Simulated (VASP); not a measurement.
# CdAg (Cmmm) in VASP: notebook

Runs on CdAg. Level: PBEsol. Tasks: single point.

All numbers are computed with VASP 6.6.1; they aren't measurements. Logs are shortened: lines on timing, memory, paths and dates and some standing lists are left out, and cuts for length are marked.

### 1 The cell of the first run

It takes space group Cmmm (No. 65, orthorhombic). The conventional cell has a = 3.311 Å, b = 4.727 Å, c = 4.693 Å, α = 90.00°, β = 90.00°, γ = 90.00°. Cd (site symmetry mmm) has 8 Ag at 2.87 to 3.33 Å and 6 Cd at 2.89 to 3.31 Å within 3.8 Å. Ag (site symmetry mmm) has 8 Cd at 2.87 to 3.33 Å and 6 Ag at 2.89 to 3.31 Å within 3.8 Å.

### 2 Single point, PBEsol (strain -0.015 along x and y, +0.000 along z)

INCAR

```
SYSTEM = CdAg
PREC = Accurate
ENCUT = 520
EDIFF = 1E-6
ISMEAR = 0
SIGMA = 0.15
LREAL = .False.
LASPH = .True.
NELM = 60
ALGO = Fast
ISIF = 2
LWAVE = .False.
LCHARG = .True.
GGA = PS
LELF = .True.
LVHAR = .True.
NBANDS = 18
```

KPOINTS

```
regular mesh
0
Gamma
  18 18 10
  0 0 0
```

POSCAR

```
CdAg
1.0
    1.6554122760     -2.3632896870      0.0000000000
    1.6554122760      2.3632896870      0.0000000000
    0.0000000000      0.0000000000      4.6933522600
Cd Ag
1 1
Direct
    0.5000000000      0.5000000000      0.5000000000
    0.0000000000      0.0000000000      0.0000000000
```

Potentials or basis: VASP PAW PBE potentials, release 64 (Cd, Ag).

The run is started by

```
cat potpaw_PBE.64/Cd/POTCAR potpaw_PBE.64/Ag/POTCAR > POTCAR
mpirun -np 1 vasp_std > vasp.out
```

OUTCAR:

```text
SYSTEM = CdAg
   PREC = Accurate
   ENCUT = 520
   EDIFF = 1E-6
   ISMEAR = 0
   LREAL = .False.
   LASPH = .True.
   NELM = 60
   ISIF = 2
   GGA = PS

 ion  position               nearest neighbor table
   1  0.500  0.500  0.500-   2 2.87   2 2.87   2 2.87   2 2.87   2 3.33   2 3.33   2 3.33   2 3.33

   2  0.000  0.000  0.000-   1 2.87   1 2.87   1 2.87   1 2.87   1 3.33   1 3.33   1 3.33   1 3.33

  LATTYP: Found a base centered orthorhombic cell.
 ALAT       =     3.3108245520
 B/A-ratio  =     1.4276139674
 C/A-ratio  =     1.4175780644

  Lattice vectors:

 A1 = (   1.6554122760,  -2.3632896870,   0.0000000000)
 A2 = (   1.6554122760,   2.3632896870,   0.0000000000)
 A3 = (   0.0000000000,   0.0000000000,   4.6933522600)

Analysis of symmetry for initial positions (statically):
=====================================================================
 Subroutine PRICEL returns:
 Original cell was already a primitive cell.

 Routine SETGRP: Setting up the symmetry group for a
 base centered orthorhombic supercell.

 Subroutine GETGRP returns: Found  8 space group operations
 (whereof  8 operations were pure point group operations)
 out of a pool of  8 trial point group operations.

The static configuration has the point symmetry D_2h.

Analysis of symmetry for dynamics (positions and initial velocities):
=====================================================================
 Subroutine PRICEL returns:
 Original cell was already a primitive cell.

 Routine SETGRP: Setting up the symmetry group for a
 base centered orthorhombic supercell.

 Subroutine GETGRP returns: Found  8 space group operations
 (whereof  8 operations were pure point group operations)
 out of a pool of  8 trial point group operations.

The dynamic configuration has the point symmetry D_2h.

 Subroutine INISYM returns: Found  8 space group operations
 (whereof  8 operations are pure point group operations),
 and found     1 'primitive' translations

----------------------------------------------------------------------------------------

                                     Primitive cell

  volume of cell :      36.7228

  direct lattice vectors                    reciprocal lattice vectors
     1.655412276 -2.363289687  0.000000000     0.302039563 -0.211569493  0.000000000
     1.655412276  2.363289687  0.000000000     0.302039563  0.211569493  0.000000000
     0.000000000  0.000000000  4.693352260     0.000000000  0.000000000  0.213067323

  length of vectors
     2.885399097  2.885399097  4.693352260     0.368767607  0.368767607  0.213067323

  position of ions in fractional coordinates (direct lattice)
     0.500000000  0.500000000  0.500000000
     0.000000000  0.000000000  0.000000000

  ion indices of the primitive-cell ions
   primitive index   ion index
                 1           1
                 2           2

----------------------------------------------------------------------------------------

 KPOINTS: regular mesh

Automatic generation of k-mesh.
 Grid dimensions read from file:
 generate k-points for:   18   18   10

 Generating k-lattice:

  Cartesian coordinates                     Fractional coordinates (reciprocal lattice)
     0.016779976 -0.011753861  0.000000000     0.055555556  0.000000000  0.000000000
     0.016779976  0.011753861  0.000000000     0.000000000  0.055555556  0.000000000
     0.000000000  0.000000000  0.021306732     0.000000000  0.000000000  0.100000000

  Length of vectors
     0.020487089  0.020487089  0.021306732

  Shift w.r.t. Gamma in fractional coordinates (k-lattice)
     0.000000000  0.000000000  0.000000000

 Subroutine IBZKPT returns following result:
 ===========================================

 Found    546 irreducible k-points:

 Following reciprocal coordinates:
            Coordinates               Weight
  0.000000  0.000000  0.000000      1.000000
  0.055556 -0.000000  0.000000      4.000000
  0.111111 -0.000000  0.000000      4.000000
  0.166667 -0.000000  0.000000      4.000000
  0.222222  0.000000  0.000000      4.000000
  0.277778 -0.000000  0.000000      4.000000
[... 16 lines left out ...]
 -0.277778  0.055556  0.000000      4.000000
 -0.222222  0.055556  0.000000      4.000000
 [... further k-points ...]
   k-points           NKPTS =    546   k-points in BZ     NKDIM =    546   number of bands    NBANDS=     18
   number of dos      NEDOS =    301   number of ions     NIONS =      2
   total plane-waves  NPLWV =  20736
   dimension x,y,z NGX =    24 NGY =   24 NGZ =   36
   dimension x,y,z NGXF=    48 NGYF=   48 NGZF=   72
   ions per type =               1   1
   NGX,Y,Z   is equivalent  to a cutoff of  13.83, 13.83, 12.75 a.u.
   NGXF,Y,Z  is equivalent  to a cutoff of  27.66, 27.66, 25.50 a.u.
 SYSTEM =  CdAg
   PREC   = accura    normal or accurate (medium, high low for compatibility)
   ISTART =      0    job   : 0-new  1-cont  2-samecut
   ICHARG =      2    charge: 1-file 2-atom 10-const
   ISPIN  =      1    spin polarized calculation?
   LNONCOLLINEAR =      F non collinear calculations
   LSORBIT =      F    spin-orbit coupling
   LASPH  =      T    aspherical Exc in radial PAW
   ENCUT  =  520.0 eV  38.22 Ry    6.18 a.u.   5.36  5.36  8.73*2*pi/ulx,y,z
   NELM   =     60;   NELMIN=  2; NELMDL= -5     # of ELM steps
   EDIFF  = 0.1E-05   stopping-criterion for ELM
   LREAL  =      F    real-space projection
   EDIFFG = 0.1E-04   stopping-criterion for IOM
   NSW    =      0    number of steps for IOM
   IBRION =     -1    ionic relax: 0-MD 1-quasi-New 2-CG
   NFREE  =      0    steps in history (QN), initial steepest desc. (CG)
   ISIF   =      2    stress and relaxation
   ISYM   =      2    0-nonsym 1-usesym 2-fastsym
   POTIM  = 0.5000    time-step for ionic-motion
   TEBEG  =    0.0;   TEEND  =   0.0 temperature during run
   PSTRESS=    0.0 pullay stress
   NELECT =      23.0000    total number of electrons
   NUPDOWN=      -1.0000    fix difference up-down
   EMIN   =  10.00;   EMAX   =-10.00  energy-range for DOS
   EFERMI =   0.00;   METHOD = LEGACY
   ISMEAR =     0;   SIGMA  =   0.15  broadening in eV -4-tet -1-fermi 0-gaus
   EFERMI_NEDOS =   21; number of points for ismear=-14 and -15
   IALGO  =     68    algorithm
   IMIX   =      4    mixing-type and parameters
     AMIX     =   0.40;   BMIX     =  1.00
     AMIX_MAG =   1.60;   BMIX_MAG =  1.00
  volume/ion in A,a.u.               =      18.36       123.91
  Fermi-wavevector in a.u.,A,eV,Ry     =   1.400679  2.646900 26.693301  1.961902
  Thomas-Fermi vector in A             =   2.523616
   LORBIT       =      0    0 simple, 1 ext, 2 COOP (PROOUT), +10 PAW based schemes
   GGA     = PS    functional components
   LHFCALC =     F    Hartree Fock is set to
   AEXX    =    0.0000 exact exchange contribution
   IVDW    =     0    specifies the selected vdW correction
   LEPSILON=     F    determine dielectric tensor
   LRPA    =     F    only Hartree local field effects (RPA)
 non-spin polarized calculation
 RMM-DIIS sequential band-by-band and
 Gauss-broadening in eV      SIGMA  =   0.15
  energy-cutoff  :      520.00
  volume of cell :       36.72
 maximum number of plane-waves:      1011
 NGX is ok and might be reduce to    24
   NGX = 11   NGY = 11   NGZ = 17

 number of electron      23.0000002 magnetization

 Free energy of the ion-electron system (eV)
  ---------------------------------------------------
  ext. energy  EPLUGINS =         0.00000000
  ---------------------------------------------------
  free energy    TOTEN  =        -4.57790781 eV

  energy without entropy =       -4.57291844  energy(sigma->0) =       -4.57541313

 E-fermi :   5.7197     XC(G=0): -12.0551

 val. band max:        5.6997047989   @ k =  -0.4444   0.0556   0.2000
 cond. band min:       5.7324519719   @ k =   0.1667   0.1111   0.1000
 fundamental gap:      0.0327471729
 Fermi energy:         5.7197046117

 k-point     1 :       0.0000    0.0000    0.0000
  band No.  band energies     occupation
      1      -4.0390      2.00000
      2      -3.9630      2.00000
      3      -3.1481      2.00000
      4      -3.0523      2.00000
      5      -3.0006      2.00000
      6      -2.7331      2.00000
[... 10 lines left out ...]
     17      22.6959      0.00000
     18      22.7333      0.00000

 k-point     2 :       0.0556   -0.0000    0.0000
  band No.  band energies     occupation
      1      -4.0124      2.00000
      2      -3.9438      2.00000
      3      -3.0885      2.00000
      4      -3.0645      2.00000
      5      -2.9994      2.00000
      6      -2.7476      2.00000
[... 10 lines left out ...]
     17      22.4252      0.00000
     18      22.7517      0.00000

 k-point     3 :       0.1111   -0.0000    0.0000
  band No.  band energies     occupation
      1      -3.9910      2.00000
      2      -3.8425      2.00000
      3      -3.1057      2.00000
      4      -2.9964      2.00000
      5      -2.8996      2.00000
      6      -2.7820      2.00000
[... 10 lines left out ...]
     17      21.9379      0.00000
     18      22.8596      0.00000

 k-point     4 :       0.1667   -0.0000    0.0000
  band No.  band energies     occupation
      1      -3.9938      2.00000
      2      -3.6777      2.00000
      3      -3.1831      2.00000
      4      -2.9765      2.00000
      5      -2.8165      2.00000
      6      -2.5744      2.00000
[... 10 lines left out ...]
     17      20.8322      0.00000
     18      22.6303      0.00000

 k-point     5 :       0.2222    0.0000    0.0000
  band No.  band energies     occupation
      1      -4.0131      2.00000
      2      -3.4986      2.00000
      3      -3.2920      2.00000
      4      -2.9345      2.00000
      5      -2.8393      2.00000
      6      -2.1050      2.00000
[... 10 lines left out ...]
     17      19.2539      0.00000
     18      21.4153      0.00000

 k-point     6 :       0.2778   -0.0000    0.0000
  band No.  band energies     occupation
      1      -4.0468      2.00000
      2      -3.4138      2.00000
      3      -3.3352      2.00000
      4      -2.8651      2.00000
      5      -2.8510      2.00000
      6      -1.5154      2.00000
[... 10 lines left out ...]
     17      17.6175      0.00000
     18      20.4024      0.00000

 k-point     7 :       0.3333    0.0000    0.0000
  band No.  band energies     occupation
      1      -4.0880      2.00000
      2      -3.5285      2.00000
      3      -3.2048      2.00000
      4      -2.8560      2.00000
      5      -2.7750      2.00000
      6      -0.8782      2.00000
[... 10 lines left out ...]
     17      17.4577      0.00000
     18      19.5479      0.00000

 k-point     8 :       0.3889    0.0000    0.0000
  band No.  band energies     occupation
      1      -4.1267      2.00000
      2      -3.6208      2.00000
      3      -3.1135      2.00000
      4      -2.8576      2.00000
      5      -2.6839      2.00000
      6      -0.3984      2.00000
[... 10 lines left out ...]
     17      17.4461      0.00000
     18      18.8606      0.00000
[... 229 lines left out ...]
     17      16.2199      0.00000
     18      19.3949      0.00000

 k-point    20 :      -0.4444    0.0556    0.0000
  band No.  band energies     occupation
      1      -4.1015      2.00000
      2      -3.6713      2.00000
      3      -3.0940      2.00000
      4      -2.8881      2.00000
      5      -2.6786      2.00000
      6      -0.2144      2.00000
[... 10 lines left out ...]
     17      16.6870      0.00000
     18      19.3211      0.00000

 k-point    21 :      -0.3889    0.0556    0.0000
  band No.  band energies     occupation
      1      -4.0636      2.00000
      2      -3.6078      2.00000
      3      -3.1615      2.00000
      4      -2.8881      2.00000
      5      -2.7637      2.00000
      6      -0.4209      2.00000
[... 10 lines left out ...]
     17      17.2962      0.00000
     18      19.3419      0.00000

 k-point    22 :      -0.3333    0.0556    0.0000
  band No.  band energies     occupation
      1      -4.0171      2.00000
      2      -3.5116      2.00000
      3      -3.2534      2.00000
      4      -2.8872      2.00000
      5      -2.8740      2.00000
      6      -0.9996      2.00000
[... 10 lines left out ...]
     17      18.0371      0.00000
     18      19.3785      0.00000

 k-point    23 :      -0.2778    0.0556    0.0000
  band No.  band energies     occupation
      1      -3.9733      2.00000
      2      -3.3933      2.00000
      3      -3.3708      2.00000
      4      -2.9814      2.00000
      5      -2.8839      2.00000
      6      -1.6433      2.00000
[... 10 lines left out ...]
     17      18.8582      0.00000
     18      19.4023      0.00000

 k-point    24 :      -0.2222    0.0556    0.0000
  band No.  band energies     occupation
      1      -3.9446      2.00000
      2      -3.5167      2.00000
      3      -3.2690      2.00000
      4      -3.0562      2.00000
      5      -2.8745      2.00000
      6      -2.2056      2.00000
[... 10 lines left out ...]
     17      19.5840      0.00000
     18      20.4593      0.00000

 [... further k-points ...]

------------------------ aborting loop because EDIFF is reached ----------------------------------------

  FORCE on cell =-STRESS in cart. coord.  units (eV):
  Direction    XX          YY          ZZ          XY          YZ          ZX
  --------------------------------------------------------------------------------------
  -------------------------------------------------------------------------------------
  Total       -0.0264678     -0.0246016     -0.3169885      0.0000000      0.0000000      0.0000000
  in kB       -1.1547620     -1.0733395    -13.8298614      0.0000000      0.0000000      0.0000000
  external PRESSURE =      -5.3526543 kB  Pullay stress =       0.0000000 kB

 VOLUME and BASIS-vectors are now :
 -----------------------------------------------------------------------------
  energy-cutoff  :      520.00
  volume of cell :       36.72
      direct lattice vectors                 reciprocal lattice vectors
     1.655412276 -2.363289687  0.000000000     0.302039563 -0.211569493  0.000000000
     1.655412276  2.363289687  0.000000000     0.302039563  0.211569493  0.000000000
     0.000000000  0.000000000  4.693352260     0.000000000  0.000000000  0.213067323

 POSITION                                       TOTAL-FORCE (eV/Angst)
 -----------------------------------------------------------------------------------
      1.65541      0.00000      2.34668         0.000000      0.000000      0.000000
      0.00000      0.00000      0.00000         0.000000      0.000000      0.000000
 -----------------------------------------------------------------------------------
    total drift:                                0.000000      0.000000     -0.000000

  FREE ENERGIE OF THE ION-ELECTRON SYSTEM (eV)
  ---------------------------------------------------
  free  energy   TOTEN  =        -4.5779078138 eV

  energy  without entropy=       -4.5729184436  energy(sigma->0) =       -4.57541313
```

It took 1.9 min on 1 thread of AMD EPYC 9R45 (Zen 5), shared host; peak memory 0.44 GiB.

Results:

- Free energy: -4.5779 eV
- Pressure: -0.5 GPa
- Band gap on the k mesh: zero (an odd number of electrons rules out a gap without spin polarisation)

Stress tensor (GPa, compression positive):
```
-0.12  0.00  0.00
 0.00 -0.11  0.00
 0.00  0.00 -1.38
```

Caveat: the cell differs from its parent crystal (strain -0.015 along x and y, +0.000 along z); the PAW data sets were made with another functional, which shifts forces and pressure a little.

### 3 Single point, PBEsol (strain +0.030 along x and y, +0.000 along z)

INCAR

```
  PREC = Accurate
  ENCUT = 520
  EDIFF = 1E-6
  ISMEAR = 0
  SIGMA = 0.15
  LREAL = False
  LASPH = True
  NELM = 60
  ALGO = Fast
  ISIF = 2
  LWAVE = False
  LCHARG = True
  GGA = PS
  LELF = True
  LVHAR = True
  NBANDS = 18
```

KPOINTS

```
regular mesh
0
Gamma
  18 18 10
```

POSCAR

```
CdAg
1.0
    1.7310402480     -2.4712572361      0.0000000000
    1.7310402480      2.4712572361      0.0000000000
    0.0000000000      0.0000000000      4.6933522600
Cd Ag
1 1
Direct
    0.5000000000      0.5000000000      0.5000000000
    0.0000000000      0.0000000000      0.0000000000
```

Potentials or basis: VASP PAW PBE potentials, release 64 (Cd, Ag).

The run is started by

```
cat potpaw_PBE.64/Cd/POTCAR potpaw_PBE.64/Ag/POTCAR > POTCAR
mpirun -np 1 vasp_std > vasp.out
```

It took 1.9 min on 1 thread of AMD EPYC 9R45 (Zen 5), shared host; peak memory 0.46 GiB.

It converged, with:

```yaml
Free_energy: -4.4923 eV
Pressure: -6.7 GPa
Band_gap_on_the_k_mesh: zero (an odd number of electrons rules out a gap without spin polarisation)
```

Stress tensor (GPa, compression positive):
```
-6.17  0.00  0.00
 0.00 -8.00  0.00
 0.00  0.00 -5.80
```

Levels at points of the mesh, in eV from the Fermi level:
```tsv
k point	band 10	band 11	band 12	band 13	band 14	band 15
(0.00, 0.00, 0.00)	-3.94	-3.89	-0.87	1.93	10.66	10.97
(0.50, 0.00, 0.00)	-3.69	-2.51	-1.22	5.30	5.89	5.97
(0.50, 0.50, 0.00)	-3.26	-1.47	0.83	4.49	4.88	5.28
(0.00, 0.00, 0.50)	-4.21	-4.04	-3.90	9.85	10.23	12.83
(0.50, 0.00, 0.50)	-3.54	-1.67	-0.79	0.61	1.90	10.29
(0.50, 0.50, 0.50)	-3.26	0.83	1.08	1.89	2.66	6.80
```

Caveat: the cell differs from its parent crystal (strain +0.030 along x and y, +0.000 along z); the cell stands under tension; the PAW data sets were made with another functional, which shifts forces and pressure a little.

### 4 Single point, PBEsol (strain +0.030 along x and y, +0.030 along z)

INCAR

```
SYSTEM = CdAg
PREC = Accurate
ENCUT = 520
EDIFF = 1E-6
ISMEAR = 0
SIGMA = 0.15
LREAL = .False.
LASPH = .True.
NELM = 80
ALGO = Fast
ISIF = 2
LWAVE = .False.
LCHARG = .False.
GGA = PS
NBANDS = 18
```

KPOINTS

```
regular mesh
0
Gamma
  18 18 10
  0 0 0
```

POSCAR: that of step 3 with these lines changed.

```diff
@@ -4,3 +4,3 @@
     1.7310402480      2.4712572361      0.0000000000
-    0.0000000000      0.0000000000      4.6933522600
+    0.0000000000      0.0000000000      4.8341528278
 Cd Ag
```

The run is started by

```
cat potpaw_PBE.64/Cd/POTCAR potpaw_PBE.64/Ag/POTCAR > POTCAR
mpirun -np 1 vasp_std > vasp.out
```

Run time: 1.8 min. Hardware: 1 thread of AMD EPYC 9R45 (Zen 5), shared host; peak memory 0.47 GiB.

Results (log left out):

```
Free energy            : -4.4391 eV
Pressure               : -8.2 GPa
Band gap on the k mesh : zero (an odd number of electrons rules out a gap without spin polarisation)
```

Stress tensor (GPa, compression positive):
```
-7.81  0.00  0.00
 0.00 -8.34  0.00
 0.00  0.00 -8.34
```

Levels at points of the mesh, in eV from the Fermi level:
```tsv
k point	band 9	band 10	band 11	band 12	band 13	band 14	band 15	band 16
(0.00, 0.00, 0.00)	-3.92	-3.88	-3.80	-1.00	1.42	10.85	11.15	15.49
(0.50, 0.00, 0.00)	-3.97	-3.60	-2.36	-1.15	4.92	5.50	5.72	5.88
(0.50, 0.50, 0.00)	-4.14	-3.18	-1.31	0.89	4.67	4.74	5.01	8.29
(0.00, 0.00, 0.50)	-4.61	-4.09	-3.95	-3.81	9.04	9.37	12.83	13.14
(0.50, 0.00, 0.50)	-3.92	-3.48	-1.59	-0.67	0.47	1.88	10.37	11.28
(0.50, 0.50, 0.50)	-4.12	-3.18	0.87	0.98	1.89	2.71	6.74	7.99
```

Caveat: the cell differs from its parent crystal (strain +0.030 along x and y, +0.030 along z); the cell stands under tension; the PAW data sets were made with another functional, which shifts forces and pressure a little.

### 5 Overview

```csv
cell,gap on the mesh (eV),pressure (GPa)
"a = 2.885, b = 2.885, c = 4.693 Å, angles 90.0, 90.0, 110.0°, 2 atoms",none,-0.5
"a = 3.017, b = 3.017, c = 4.693 Å, angles 90.0, 90.0, 110.0°, 2 atoms",none,-6.7
"a = 3.017, b = 3.017, c = 4.834 Å, angles 90.0, 90.0, 110.0°, 2 atoms",none,-8.2
```

Alike in all rows: task single point; level PBEsol; potentials or basis VASP PAW PBE potentials, release 64 (Cd, Ag); no spin polarisation; k mesh 18 × 18 × 10; cutoff (eV) 520; smearing gaussian 0.15 eV.

Caveats: the PAW data sets were made with another functional, which shifts forces and pressure a little; the cell stands under tension (at least some runs).

Absolute energies hang on the potentials; compare differences alone.

The gap in the log of VASP goes by the Fermi energy; the results here count the filled bands.